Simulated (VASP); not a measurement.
# LuAgO2 (R-3m) in VASP: notebook

The runs below take LuAgO2 through single point, with LDA, r2SCAN.

Everything below comes from runs of VASP 6.6.1. Logs are shortened: lines on timing, memory, paths and dates and some standing lists are left out, and cuts for length are marked.

## Step 1: The cell of the first run

It takes space group R-3m (No. 166, trigonal). Conventional cell: a = 3.374 Å, b = 3.374 Å, c = 18.590 Å, α = 90.00°, β = 90.00°, γ = 120.00°. Lu (site symmetry -3m) has 6 O at 2.20 Å within 2.9 Å. Ag (site symmetry -3m) has 2 O at 2.07 Å within 2.7 Å. Within 2.7 Å of O (site symmetry 3m) lie 1 Ag at 2.07 Å and 3 Lu at 2.20 Å.

## Step 2: Single point, LDA

The input, INCAR:

```
PREC = Accurate
ENCUT = 600
EDIFF = 1E-6
ISMEAR = -1
SIGMA = 0.1
LREAL = False
LASPH = True
NELM = 120
ALGO = Normal
ISIF = 2
LWAVE = False
LCHARG = True
GGA = CA
LELF = True
LVHAR = True
NBANDS = 32
GGA_COMPAT = False
```

The input, KPOINTS:

```
Automatic mesh
0
Gamma
  4 4 4
```

The input, POSCAR:

```
LuAgO2
1.0
    1.6868021400      0.9738756700      6.1966309500
   -1.6868021400      0.9738756700      6.1966309500
    0.0000000000     -1.9477513400      6.1966309500
Lu Ag O
1 1 2
Direct
    0.5000000000      0.5000000000      0.5000000000
    0.0000000000      0.0000000000      0.0000000000
    0.8888997400      0.8888997400      0.8888997400
    0.1111002600      0.1111002600      0.1111002600
```

Potentials or basis: VASP PAW PBE potentials, release 64 (Lu, Ag, O).

Command:

```console
> cat potpaw_PBE.64/Lu/POTCAR potpaw_PBE.64/Ag/POTCAR potpaw_PBE.64/O/POTCAR > POTCAR
> mpirun -np 1 vasp_std > vasp.out
```

OUTCAR:

```text
PREC = Accurate
   ENCUT = 600
   EDIFF = 1E-6
   ISMEAR = -1
   LREAL = False
   LASPH = True
   NELM = 120
   ISIF = 2
   GGA = CA

 ion  position               nearest neighbor table
   1  0.500  0.500  0.500-   4 2.20   4 2.20   3 2.20   3 2.20   4 2.20   3 2.20   2 3.66   2 3.66
                             2 3.66   2 3.66   2 3.66   2 3.66
   2  0.000  0.000  0.000-   3 2.07   4 2.07   1 3.66   1 3.66   1 3.66   1 3.66   1 3.66   1 3.66

   3  0.889  0.889  0.889-   2 2.07   1 2.20   1 2.20   1 2.20
   4  0.111  0.111  0.111-   2 2.07   1 2.20   1 2.20   1 2.20

  LATTYP: Found a trigonal (rhomboedric) cell.
 ALAT       =     6.4955346516
 COS(alpha) =     0.8651259264

  Lattice vectors:

 A1 = (   1.6868021400,   0.9738756700,   6.1966309500)
 A2 = (  -1.6868021400,   0.9738756700,   6.1966309500)
 A3 = (   0.0000000000,  -1.9477513400,   6.1966309500)

Analysis of symmetry for initial positions (statically):
=====================================================================
 Subroutine PRICEL returns:
 Original cell was already a primitive cell.

 Routine SETGRP: Setting up the symmetry group for a
 trigonal (rhombohedral) supercell.

 Subroutine GETGRP returns: Found 12 space group operations
 (whereof 12 operations were pure point group operations)
 out of a pool of 12 trial point group operations.

The static configuration has the point symmetry D_3d.

Analysis of symmetry for dynamics (positions and initial velocities):
=====================================================================
 Subroutine PRICEL returns:
 Original cell was already a primitive cell.

 Routine SETGRP: Setting up the symmetry group for a
 trigonal (rhombohedral) supercell.

 Subroutine GETGRP returns: Found 12 space group operations
 (whereof 12 operations were pure point group operations)
 out of a pool of 12 trial point group operations.

The dynamic configuration has the point symmetry D_3d.

 Subroutine INISYM returns: Found 12 space group operations
 (whereof 12 operations are pure point group operations),
 and found     1 'primitive' translations

----------------------------------------------------------------------------------------

                                     Primitive cell

  volume of cell :      61.0766

  direct lattice vectors                    reciprocal lattice vectors
     1.686802140  0.973875670  6.196630950     0.296418879  0.171137520  0.053792672
    -1.686802140  0.973875670  6.196630950    -0.296418879  0.171137520  0.053792672
     0.000000000 -1.947751340  6.196630950     0.000000000 -0.342275039  0.053792672

  length of vectors
     6.495534652  6.495534652  6.495534652     0.346476340  0.346476340  0.346476340

  position of ions in fractional coordinates (direct lattice)
     0.500000000  0.500000000  0.500000000
     0.000000000  0.000000000  0.000000000
     0.888899740  0.888899740  0.888899740
     0.111100260  0.111100260  0.111100260

  ion indices of the primitive-cell ions
   primitive index   ion index
                 1           1
                 2           2
                 3           3
                 4           4

----------------------------------------------------------------------------------------

 KPOINTS: Automatic mesh

Automatic generation of k-mesh.
 Grid dimensions read from file:
 generate k-points for:    4    4    4

 Generating k-lattice:

  Cartesian coordinates                     Fractional coordinates (reciprocal lattice)
     0.074104720  0.042784380  0.013448168     0.250000000  0.000000000  0.000000000
    -0.074104720  0.042784380  0.013448168     0.000000000  0.250000000  0.000000000
     0.000000000 -0.085568760  0.013448168     0.000000000  0.000000000  0.250000000

  Length of vectors
     0.086619085  0.086619085  0.086619085

  Shift w.r.t. Gamma in fractional coordinates (k-lattice)
     0.000000000  0.000000000  0.000000000

 Subroutine IBZKPT returns following result:
 ===========================================

 Found     13 irreducible k-points:

 Following reciprocal coordinates:
            Coordinates               Weight
  0.000000  0.000000  0.000000      1.000000
  0.250000  0.000000  0.000000      6.000000
  0.500000  0.000000  0.000000      3.000000
  0.250000  0.250000  0.000000      6.000000
  0.500000  0.250000  0.000000     12.000000
 -0.250000  0.250000  0.000000      6.000000
  0.500000  0.500000  0.000000      3.000000
  0.250000  0.250000  0.250000      2.000000
  0.500000  0.250000  0.250000      6.000000
 -0.250000  0.250000  0.250000      6.000000
  0.500000  0.500000  0.250000      6.000000
 -0.250000  0.500000  0.250000      6.000000
  0.500000  0.500000  0.500000      1.000000
   k-points           NKPTS =     13   k-points in BZ     NKDIM =     13   number of bands    NBANDS=     32
   number of dos      NEDOS =    301   number of ions     NIONS =      4
   total plane-waves  NPLWV = 157464
   dimension x,y,z NGX =    54 NGY =   54 NGZ =   54
   dimension x,y,z NGXF=   108 NGYF=  108 NGZF=  108
   ions per type =               1   1   2
   NGX,Y,Z   is equivalent  to a cutoff of  13.82, 13.82, 13.82 a.u.
   NGXF,Y,Z  is equivalent  to a cutoff of  27.64, 27.64, 27.64 a.u.
 SYSTEM =  unknown system
   PREC   = accura    normal or accurate (medium, high low for compatibility)
   ISTART =      0    job   : 0-new  1-cont  2-samecut
   ICHARG =      2    charge: 1-file 2-atom 10-const
   ISPIN  =      1    spin polarized calculation?
   LNONCOLLINEAR =      F non collinear calculations
   LSORBIT =      F    spin-orbit coupling
   LASPH  =      T    aspherical Exc in radial PAW
   ENCUT  =  600.0 eV  44.10 Ry    6.64 a.u.  12.97 12.97 12.97*2*pi/ulx,y,z
   NELM   =    120;   NELMIN=  2; NELMDL= -5     # of ELM steps
   EDIFF  = 0.1E-05   stopping-criterion for ELM
   LREAL  =      F    real-space projection
   EDIFFG = 0.1E-04   stopping-criterion for IOM
   NSW    =      0    number of steps for IOM
   IBRION =     -1    ionic relax: 0-MD 1-quasi-New 2-CG
   NFREE  =      0    steps in history (QN), initial steepest desc. (CG)
   ISIF   =      2    stress and relaxation
   ISYM   =      2    0-nonsym 1-usesym 2-fastsym
   POTIM  = 0.5000    time-step for ionic-motion
   TEBEG  =    0.0;   TEEND  =   0.0 temperature during run
   PSTRESS=    0.0 pullay stress
   NELECT =      48.0000    total number of electrons
   NUPDOWN=      -1.0000    fix difference up-down
   EMIN   =  10.00;   EMAX   =-10.00  energy-range for DOS
   EFERMI =   0.00;   METHOD = LEGACY
   ISMEAR =    -1;   SIGMA  =   0.10  broadening in eV -4-tet -1-fermi 0-gaus
   EFERMI_NEDOS =   21; number of points for ismear=-14 and -15
   IALGO  =     38    algorithm
   IMIX   =      4    mixing-type and parameters
     AMIX     =   0.40;   BMIX     =  1.00
     AMIX_MAG =   1.60;   BMIX_MAG =  1.00
  volume/ion in A,a.u.               =      15.27       103.04
  Fermi-wavevector in a.u.,A,eV,Ry     =   1.510766  2.854933 31.054107  2.282412
  Thomas-Fermi vector in A             =   2.620912
   LORBIT       =      0    0 simple, 1 ext, 2 COOP (PROOUT), +10 PAW based schemes
   GGA     = CA    functional components
   LHFCALC =     F    Hartree Fock is set to
   AEXX    =    0.0000 exact exchange contribution
   IVDW    =     0    specifies the selected vdW correction
   LEPSILON=     F    determine dielectric tensor
   LRPA    =     F    only Hartree local field effects (RPA)
 non-spin polarized calculation
  energy-cutoff  :      600.00
  volume of cell :       61.08
 maximum number of plane-waves:      2070
 NGX is ok and might be reduce to    54
   NGX = 25   NGY = 25   NGZ = 25

 number of electron      48.0000002 magnetization

 Free energy of the ion-electron system (eV)
  ---------------------------------------------------
  ext. energy  EPLUGINS =         0.00000000
  ---------------------------------------------------
  free energy    TOTEN  =       -29.63309235 eV

  energy without entropy =      -29.63308692  energy(sigma->0) =      -29.63308964

 E-fermi :   3.3625     XC(G=0): -11.4630

 val. band max:        2.2297095081   @ k =   0.5000   0.0000   0.0000
 cond. band min:       4.3171209583   @ k =   0.0000   0.0000   0.0000
 fundamental gap:      2.0874114502
 Fermi energy:         3.3625471364

 k-point     1 :       0.0000    0.0000    0.0000
  band No.  band energies     occupation
      1     -51.0913      2.00000
      2     -22.4107      2.00000
      3     -21.8374      2.00000
      4     -21.8374      2.00000
      5     -15.1652      2.00000
      6     -13.6761      2.00000
[... 24 lines left out ...]
     31      12.8699      0.00000
     32      12.8699      0.00000

 k-point     2 :       0.2500    0.0000    0.0000
  band No.  band energies     occupation
      1     -51.0730      2.00000
      2     -22.3711      2.00000
      3     -22.2610      2.00000
      4     -21.9181      2.00000
      5     -14.5117      2.00000
      6     -13.9985      2.00000
[... 24 lines left out ...]
     31      13.0179      0.00000
     32      13.0351      0.00000

 k-point     3 :       0.5000    0.0000    0.0000
  band No.  band energies     occupation
      1     -51.0546      2.00000
      2     -22.7982      2.00000
      3     -22.1339      2.00000
      4     -21.9972      2.00000
      5     -14.5485      2.00000
      6     -13.6860      2.00000
[... 24 lines left out ...]
     31      12.5268      0.00000
     32      13.2167      0.00000

 k-point     4 :       0.2500    0.2500    0.0000
  band No.  band energies     occupation
      1     -51.0730      2.00000
      2     -22.3696      2.00000
      3     -22.2621      2.00000
      4     -21.9181      2.00000
      5     -14.5602      2.00000
      6     -13.9462      2.00000
[... 269 lines left out ...]
     31      12.6984      0.00000
     32      12.8055      0.00000

 k-point    12 :      -0.2500    0.5000    0.2500
  band No.  band energies     occupation
      1     -51.0546      2.00000
      2     -22.6078      2.00000
      3     -22.2363      2.00000
      4     -22.1224      2.00000
      5     -14.3338      2.00000
      6     -13.8539      2.00000
[... 24 lines left out ...]
     31      11.9083      0.00000
     32      12.9512      0.00000

 k-point    13 :       0.5000    0.5000    0.5000
  band No.  band energies     occupation
      1     -51.0913      2.00000
      2     -22.4148      2.00000
      3     -21.8374      2.00000
      4     -21.8374      2.00000
      5     -15.0157      2.00000
      6     -13.8740      2.00000
[... 24 lines left out ...]
     31      12.6515      0.00000
     32      12.6515      0.00000

------------------------ aborting loop because EDIFF is reached ----------------------------------------

  FORCE on cell =-STRESS in cart. coord.  units (eV):
  Direction    XX          YY          ZZ          XY          YZ          ZX
  --------------------------------------------------------------------------------------
  -------------------------------------------------------------------------------------
  Total       -0.4984539     -0.4984539     -2.4031091      0.0000000      0.0000000     -0.0000000
  in kB      -13.0755823    -13.0755823    -63.0390310      0.0000000      0.0000000     -0.0000000
  external PRESSURE =     -29.7300652 kB  Pullay stress =       0.0000000 kB

 VOLUME and BASIS-vectors are now :
 -----------------------------------------------------------------------------
  energy-cutoff  :      600.00
  volume of cell :       61.08
      direct lattice vectors                 reciprocal lattice vectors
     1.686802140  0.973875670  6.196630950     0.296418879  0.171137520  0.053792672
    -1.686802140  0.973875670  6.196630950    -0.296418879  0.171137520  0.053792672
     0.000000000 -1.947751340  6.196630950     0.000000000 -0.342275039  0.053792672

 POSITION                                       TOTAL-FORCE (eV/Angst)
 -----------------------------------------------------------------------------------
      0.00000      0.00000      9.29495         0.000000      0.000000     -0.000000
      0.00000      0.00000      0.00000         0.000000      0.000000     -0.000000
      0.00000      0.00000     16.52455         0.000000      0.000000      0.471602
      0.00000      0.00000      2.06534         0.000000     -0.000000     -0.471602
 -----------------------------------------------------------------------------------
    total drift:                                0.000000     -0.000000      0.000000

  FREE ENERGIE OF THE ION-ELECTRON SYSTEM (eV)
  ---------------------------------------------------
  free  energy   TOTEN  =       -29.6330923541 eV

  energy  without entropy=      -29.6330869182  energy(sigma->0) =      -29.63308964
```

Run time: 4.3 min. Hardware: 1 thread of Intel Xeon 8259CL, shared host; peak memory 0.33 GiB.

What came out:

```
Free energy            : -29.6331 eV
Pressure               : -3.0 GPa
Largest force          : 0.472 eV/Å
Band gap on the k mesh : 2.09 eV, indirect (least direct gap 2.78 eV)
```

Forces on the atoms (eV/Å):
```
Lu   0.000  0.000  0.000
Ag   0.000  0.000  0.000
O    0.000  0.000  0.472
O    0.000  0.000 -0.472
```

Stress tensor (GPa, compression positive):
```
-1.31  0.00  0.00
 0.00 -1.31  0.00
 0.00  0.00 -6.30
```

Levels at points of the mesh, in eV from the valence-band top:
| k point | band 21 | band 22 | band 23 | band 24 | band 25 | band 26 | band 27 | band 28 |
| --- | --- | --- | --- | --- | --- | --- | --- | --- |
| (0.00, 0.00, 0.00) | -1.82 | -1.28 | -0.69 | -0.69 | 2.09 | 6.05 | 6.05 | 6.29 |
| (0.50, 0.00, 0.00) | -1.98 | -0.83 | -0.60 | 0.00 | 2.93 | 4.93 | 5.86 | 7.51 |
| (0.50, 0.50, 0.00) | -1.47 | -1.36 | -1.22 | -0.34 | 3.46 | 4.91 | 5.80 | 6.65 |
| (0.50, 0.50, 0.50) | -2.09 | -1.80 | -0.14 | -0.14 | 3.63 | 3.98 | 5.99 | 5.99 |

Caveat: the k points lie up to 0.54 Å⁻¹ apart; the PAW data sets were made with another functional, which shifts forces and pressure a little; spin-orbit coupling is left out, which moves the levels of the heavy elements. A k mesh can miss the band edges.

## Step 3: Single point, r2SCAN

POSCAR is that of step 2.

The input, INCAR.step1:

```
PREC = Accurate
ENCUT = 660
ISMEAR = -1
SIGMA = 0.1
LREAL = False
LASPH = True
NELM = 120
NBANDS = 32
GGA = PE
ALGO = Normal
EDIFF = 1E-5
LWAVE = True
LCHARG = False
GGA_COMPAT = False
```

The input, INCAR.step2:

```
PREC = Accurate
ENCUT = 660
EDIFF = 1E-6
ISMEAR = -1
SIGMA = 0.1
LREAL = False
LASPH = True
NELM = 120
ALGO = Normal
ISIF = 2
LWAVE = False
LCHARG = True
METAGGA = R2SCAN
LMIXTAU = True
LELF = True
LVHAR = True
NBANDS = 32
ISTART = 1
GGA_COMPAT = False
```

KPOINTS is that of step 2.

Potentials or basis: VASP PAW PBE potentials, release 64 (Lu, Ag, O).

Command:

```console
> cat potpaw_PBE.64/Lu/POTCAR potpaw_PBE.64/Ag/POTCAR potpaw_PBE.64/O/POTCAR > POTCAR
> cp INCAR.step1 INCAR
> mpirun -np 1 vasp_std > vasp.out
> cp INCAR.step2 INCAR
> mpirun -np 1 vasp_std > vasp.out
```

Run time: 20 min. Hardware: 1 thread of Intel Xeon 8259CL, shared host; peak memory 0.49 GiB.

Results (log left out):

```
Free energy            : -81.2638 eV
Pressure               : 3.9 GPa
Largest force          : 0.446 eV/Å
Band gap on the k mesh : 2.50 eV, indirect (least direct gap 3.24 eV)
```

Forces in eV/Å, atoms in the order of the input:
```
Lu   0.000  0.000  0.000
Ag   0.000  0.000  0.000
O    0.000  0.000  0.446
O    0.000  0.000 -0.446
```

Stress tensor (GPa, compression positive):
```
4.44 0.00 0.00
0.00 4.44 0.00
0.00 0.00 2.97
```

Levels at points of the mesh, in eV from the valence-band top:
| k point | band 22 | band 23 | band 24 | band 25 | band 26 | band 27 |
| --- | --- | --- | --- | --- | --- | --- |
| (0.00, 0.00, 0.00) | -1.24 | -0.74 | -0.74 | 2.50 | 6.75 | 6.75 |
| (0.50, 0.00, 0.00) | -0.90 | -0.67 | 0.00 | 3.41 | 5.59 | 6.42 |
| (0.50, 0.50, 0.00) | -1.34 | -1.27 | -0.33 | 3.90 | 5.57 | 6.37 |
| (0.50, 0.50, 0.50) | -1.73 | -0.21 | -0.21 | 4.00 | 4.60 | 6.69 |

Caveat: the k points lie up to 0.54 Å⁻¹ apart; the PAW data sets were made with another functional, which shifts forces and pressure a little; spin-orbit coupling is left out, which moves the levels of the heavy elements. A k mesh can miss the band edges.
